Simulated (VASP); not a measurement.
# HfOs (P4/mmm) in VASP: a series of runs, part 2 of 2

VASP 6.6.1. Earlier steps stand in the parts before.

## Step 3: Single point, PBEsol

INCAR

```
PREC     = Accurate       # precision mode
ENCUT    = 520            # plane-wave cutoff, eV
EDIFF    = 1E-6           # SCF threshold, eV
ISMEAR   = 0              # smearing method
SIGMA    = 0.15           # smearing width, eV
LREAL    = F              # projectors in reciprocal space
LASPH    = T              # aspherical terms in the spheres
NELM     = 80             # most SCF steps
ALGO     = Fast           # electronic algorithm
ISIF     = 2              # what is computed and relaxed
LWAVE    = F              # write WAVECAR
LCHARG   = T              # write CHGCAR
GGA      = PS             # functional
LELF     = T              # ELF
LVHAR    = T            
NBANDS   = 16             # bands
```

KPOINTS

```
Automatic mesh
0
Gamma
  16 16 16
```

POSCAR

```
HfOs
1.0
    2.8857662166      0.0000000000      0.0000000000
    0.0000000000      2.8857662166      0.0000000000
    0.0000000000      0.0000000000      4.0804734302
Hf Os
1 1
Direct
    0.0000000000      0.0000000000      0.0000000000
    0.5000000000      0.5000000000      0.5000000000
```

Potentials or basis: VASP PAW PBE potentials, release 64 (Hf_pv, Os).

On the command line:

```bash
cat potpaw_PBE.64/Hf_pv/POTCAR potpaw_PBE.64/Os/POTCAR > POTCAR
mpirun -np 1 vasp_std > vasp.out
```

It took 79 s on 1 thread of Intel Xeon 6975P-C (Granite Rapids), shared host; peak memory 0.34 GiB.

Results (log left out):

- Free energy: -22.9985 eV
- Pressure: -1.8 GPa
- Band gap on the k mesh: zero (bands 9 and 10 overlap by 4.02 eV)

Stress tensor (GPa, compression positive):
```
  8.21   0.00   0.00
  0.00   8.21   0.00
  0.00   0.00 -21.79
```

Levels at points of the mesh, in eV from the Fermi level:
| k point | band 5 | band 6 | band 7 | band 8 | band 9 | band 10 | band 11 | band 12 | band 13 | band 14 |
| --- | --- | --- | --- | --- | --- | --- | --- | --- | --- | --- |
| (0.00, 0.00, 0.00) | -5.17 | -4.42 | -0.92 | -0.92 | 0.02 | 1.11 | 2.66 | 3.29 | 6.78 | 6.78 |
| (0.50, 0.00, 0.00) | -3.31 | -2.63 | -2.56 | -0.92 | -0.65 | -0.35 | 0.24 | 2.89 | 3.94 | 5.03 |
| (0.50, 0.50, 0.00) | -5.14 | -4.26 | -4.26 | 2.82 | 3.19 | 3.19 | 3.41 | 6.02 | 6.02 | 6.48 |
| (0.00, 0.00, 0.50) | -5.35 | -3.68 | -1.40 | -1.35 | -0.11 | -0.11 | 1.27 | 1.84 | 3.85 | 3.85 |
| (0.50, 0.00, 0.50) | -5.10 | -1.78 | -1.29 | -0.92 | 0.64 | 0.67 | 1.22 | 3.14 | 5.21 | 6.64 |
| (0.50, 0.50, 0.50) | -2.96 | -2.52 | -2.52 | -1.00 | -1.00 | -0.47 | 2.82 | 3.79 | 7.47 | 9.14 |

Caveat: the stress differs along the axes, from -22 to 8 GPa; the PAW data sets were made with another functional, which shifts forces and pressure a little; spin-orbit coupling is left out, which moves the levels of the heavy elements.

## Step 4: Single point, PBEsol

INCAR

```
SYSTEM = HfOs
PREC = Accurate
ENCUT = 520
EDIFF = 1E-6
ISMEAR = 0
SIGMA = 0.15
LREAL = .FALSE.
LASPH = .TRUE.
NELM = 100
ALGO = Fast
ISIF = 2
LWAVE = .FALSE.
LCHARG = .FALSE.
GGA = PS
NBANDS = 16
```

KPOINTS

```
Automatic mesh
0
G
  16 16 16
  0 0 0
```

POSCAR

```
HfOs
1.0
    3.4193060348      0.0000000000      0.0000000000
    0.0000000000      3.4193060348      0.0000000000
    0.0000000000      0.0000000000      2.9064101296
Hf Os
1 1
Direct
    0.0000000000      0.0000000000      0.0000000000
    0.5000000000      0.5000000000      0.5000000000
```

Potentials or basis: VASP PAW PBE potentials, release 64 (Hf_pv, Os).

On the command line:

```bash
cat potpaw_PBE.64/Hf_pv/POTCAR potpaw_PBE.64/Os/POTCAR > POTCAR
mpirun -np 1 vasp_std > vasp.out
```

OUTCAR:

```text
SYSTEM = HfOs
   PREC = Accurate
   ENCUT = 520
   EDIFF = 1E-6
   ISMEAR = 0
   LREAL = .FALSE.
   LASPH = .TRUE.
   NELM = 100
   ISIF = 2
   GGA = PS

 ion  position               nearest neighbor table
   1  0.000  0.000  0.000-   2 2.82   2 2.82   2 2.82   2 2.82   2 2.82   2 2.82   2 2.82   2 2.82

   2  0.500  0.500  0.500-   1 2.82   1 2.82   1 2.82   1 2.82   1 2.82   1 2.82   1 2.82   1 2.82

  LATTYP: Found a simple tetragonal cell.
 ALAT       =     3.4193060348
 C/A-ratio  =     0.8500000000

  Lattice vectors:

 A1 = (   3.4193060348,   0.0000000000,   0.0000000000)
[... 630 lines left out ...]
      6       3.3862      2.00000
[... 8 lines left out ...]
     15      11.9923      0.00000
     16      20.2731      0.00000

 [... further k-points ...]
[... 5 lines left out ...]
  --------------------------------------------------------------------------------------
  -------------------------------------------------------------------------------------
  Total       -3.5913596     -3.5913596      6.2443909      0.0000000      0.0000000     -0.0000000
  in kB     -169.3310601   -169.3310601    294.4203464      0.0000000      0.0000000     -0.0000000
  external PRESSURE =     -14.7472579 kB  Pullay stress =       0.0000000 kB

 VOLUME and BASIS-vectors are now :
 -----------------------------------------------------------------------------
  energy-cutoff  :      520.00
  volume of cell :       33.98
      direct lattice vectors                 reciprocal lattice vectors
     3.419306035  0.000000000  0.000000000     0.292457004  0.000000000  0.000000000
     0.000000000  3.419306035  0.000000000     0.000000000  0.292457004  0.000000000
     0.000000000  0.000000000  2.906410130     0.000000000  0.000000000  0.344067064

 POSITION                                       TOTAL-FORCE (eV/Angst)
 -----------------------------------------------------------------------------------
      0.00000      0.00000      0.00000         0.000000      0.000000      0.000000
      1.70965      1.70965      1.45321         0.000000      0.000000      0.000000
 -----------------------------------------------------------------------------------
    total drift:                                0.000000      0.000000      0.000000

  FREE ENERGIE OF THE ION-ELECTRON SYSTEM (eV)
  ---------------------------------------------------
  free  energy   TOTEN  =       -23.5846506570 eV

  energy  without entropy=      -23.5747217391  energy(sigma->0) =      -23.57968620
```

Wall time 96 s (1 thread of Intel Xeon 6975P-C (Granite Rapids), shared host); peak memory 0.35 GiB.

Results:

| Property | Result |
| --- | --- |
| Free energy | -23.5847 eV |
| Pressure | -1.5 GPa |
| Band gap on the k mesh | zero (bands 9 and 10 overlap by 1.84 eV) |

Levels at points of the mesh, in eV from the Fermi level:
```csv
k point,band 7,band 8,band 9,band 10,band 11,band 12
"(0.00, 0.00, 0.00)",-2.35,-0.50,-0.50,1.09,3.75,6.37
"(0.50, 0.00, 0.00)",-1.81,-1.17,-0.50,0.14,0.35,1.03
"(0.50, 0.50, 0.00)",-1.65,-0.56,0.07,0.32,0.32,1.42
"(0.00, 0.00, 0.50)",-2.11,-2.11,-0.89,-0.13,0.40,0.40
"(0.50, 0.00, 0.50)",-3.62,0.18,1.52,1.67,2.94,3.94
"(0.50, 0.50, 0.50)",-2.28,-2.28,-1.04,0.34,0.97,5.63
```

Caveat: the stress differs along the axes, from -17 to 29 GPa; the PAW data sets were made with another functional, which shifts forces and pressure a little; spin-orbit coupling is left out, which moves the levels of the heavy elements.

## Step 5: Single point, PBEsol

INCAR

```
SYSTEM = HfOs
ALGO = Fast
EDIFF = 1E-7
ENCUT = 520
GGA = PS
ISIF = 2
ISMEAR = 0
LASPH = .TRUE.
LCHARG = .TRUE.
LELF = .TRUE.
LREAL = .FALSE.
LVHAR = .TRUE.
LWAVE = .FALSE.
NBANDS = 16
NELM = 80
PREC = Accurate
SIGMA = 0.15
```

KPOINTS

```
k-points
0
G
  16 16 16
  0 0 0
```

POSCAR

```
HfOs
1.0
    3.0480156975      0.0000000000      0.0000000000
    0.0000000000      3.0480156975      0.0000000000
    0.0000000000      0.0000000000      3.6576188371
Hf Os
1 1
Direct
    0.0000000000      0.0000000000      0.0000000000
    0.5000000000      0.5000000000      0.5000000000
```

On the command line:

```bash
cat potpaw_PBE.64/Hf_pv/POTCAR potpaw_PBE.64/Os/POTCAR > POTCAR
mpirun -np 1 vasp_std > vasp.out
```

Run time: 74 s. Hardware: 1 thread of Intel Xeon 6975P-C (Granite Rapids), shared host; peak memory 0.34 GiB.

It converged, with:

- Free energy: -23.6840 eV
- Pressure: -2.6 GPa
- Band gap on the k mesh: zero (bands 9 and 10 overlap by 2.90 eV)

Stress tensor (GPa, compression positive):
```
  6.42   0.00   0.00
  0.00   6.42   0.00
  0.00   0.00 -20.52
```

Levels at points of the mesh, in eV from the Fermi level:
```csv
k point,band 5,band 6,band 7,band 8,band 9,band 10,band 11,band 12,band 13,band 14
"(0.00, 0.00, 0.00)",-5.14,-4.69,-1.38,-1.38,0.08,1.31,3.53,5.44,6.40,6.59
"(0.50, 0.00, 0.00)",-3.75,-2.94,-2.13,-0.98,-0.45,-0.24,0.11,2.23,2.70,4.41
"(0.50, 0.50, 0.00)",-5.16,-4.00,-4.00,1.87,2.15,2.15,2.67,5.62,6.68,6.68
"(0.00, 0.00, 0.50)",-4.95,-3.45,-1.16,-0.73,-0.73,-0.37,0.52,2.81,2.81,3.69
"(0.50, 0.00, 0.50)",-5.22,-2.14,-2.08,-0.76,0.82,1.02,2.02,2.06,5.94,6.37
"(0.50, 0.50, 0.50)",-2.60,-2.60,-2.48,-1.35,-1.35,0.09,1.89,4.92,5.63,7.73
```

Caveat: the stress differs along the axes, from -21 to 6 GPa; the PAW data sets were made with another functional, which shifts forces and pressure a little; spin-orbit coupling is left out, which moves the levels of the heavy elements.

## Step 6: Single point, PBEsol

Changes to INCAR since step 5:

```diff
@@ -14,3 +14,3 @@
 NBANDS = 16
-NELM = 80
+NELM = 100
 PREC = Accurate
```

KPOINTS is that of step 5.

POSCAR

```
HfOs
1.0
    3.5186770936      0.0000000000      0.0000000000
    0.0000000000      3.5186770936      0.0000000000
    0.0000000000      0.0000000000      2.7445681330
Hf Os
1 1
Direct
    0.0000000000      0.0000000000      0.0000000000
    0.5000000000      0.5000000000      0.5000000000
```

Potentials or basis: VASP PAW PBE potentials, release 64 (Hf_pv, Os).

On the command line:

```bash
cat potpaw_PBE.64/Hf_pv/POTCAR potpaw_PBE.64/Os/POTCAR > POTCAR
mpirun -np 1 vasp_std > vasp.out
```

Wall time 83 s (1 thread of Intel Xeon 6975P-C (Granite Rapids), shared host); peak memory 0.34 GiB.

It converged, with:

| Property | Result |
| --- | --- |
| Free energy | -22.9952 eV |
| Pressure | 2.0 GPa |
| Band gap on the k mesh | zero (bands 9 and 10 overlap by 2.50 eV) |

Stress tensor (GPa, compression positive):
```
-12.87   0.00   0.00
  0.00 -12.87   0.00
  0.00   0.00  31.79
```

Levels at points of the mesh, in eV from the Fermi level:
```
           k point  band 6  band 7  band 8  band 9  band 10  band 11  band 12  band 13
(0.00, 0.00, 0.00)   -4.92   -2.72    0.13    0.13     0.20     4.14     6.26     6.26
(0.50, 0.00, 0.00)   -3.59   -1.84   -1.34   -0.02     0.15     0.60     0.76     4.34
(0.50, 0.50, 0.00)   -1.29   -0.69   -0.69   -0.16     0.07     0.07     0.52     4.78
(0.00, 0.00, 0.50)   -2.61   -2.52   -2.52   -0.90    -0.09    -0.09     0.34     3.67
(0.50, 0.00, 0.50)   -3.85   -3.66    0.07    1.88     2.27     3.96     4.00     5.17
(0.50, 0.50, 0.50)   -2.37   -2.37   -2.12   -0.55     0.27     0.85     5.65     5.66
```

Caveat: the stress differs along the axes, from -13 to 32 GPa; the PAW data sets were made with another functional, which shifts forces and pressure a little; spin-orbit coupling is left out, which moves the levels of the heavy elements.

## Step 7: Overview

| cell | further INCAR settings | gap on the mesh (eV) | pressure (GPa) |
| --- | --- | --- | --- |
| a = 3.636, b = 3.636, c = 2.571 Å, 2 atoms | ALGO = Fast; EDIFF = 1e-06; NBANDS = 16 | none | 6.7 |
| a = 2.886, b = 2.886, c = 4.080 Å, 2 atoms | ALGO = Fast; EDIFF = 1e-06; NBANDS = 16 | none | -1.8 |
| a = 3.419, b = 3.419, c = 2.906 Å, 2 atoms | ALGO = Fast; EDIFF = 1e-06; NBANDS = 16 | none | -1.5 |
| a = 3.048, b = 3.048, c = 3.658 Å, 2 atoms | ALGO = Fast; EDIFF = 1e-07; NBANDS = 16 | none | -2.6 |
| a = 3.519, b = 3.519, c = 2.745 Å, 2 atoms | ALGO = Fast; EDIFF = 1e-07; NBANDS = 16 | none | 2.0 |

Alike in all rows: task single point; level PBEsol; potentials or basis VASP PAW PBE potentials, release 64 (Hf_pv, Os); no spin polarisation; k mesh 16 × 16 × 16; cutoff (eV) 520; smearing gaussian 0.15 eV.

Caveats: the PAW data sets were made with another functional, which shifts forces and pressure a little; spin-orbit coupling is left out, which moves the levels of the heavy elements; the stress differs along the axes, from -5 to 30 GPa (at least some runs); the stress differs along the axes, from -22 to 8 GPa (at least some runs); the stress differs along the axes, from -17 to 29 GPa (at least some runs); the stress differs along the axes, from -21 to 6 GPa (at least some runs); the stress differs along the axes, from -13 to 32 GPa (at least some runs).

Absolute energies hang on the potentials; compare differences alone.
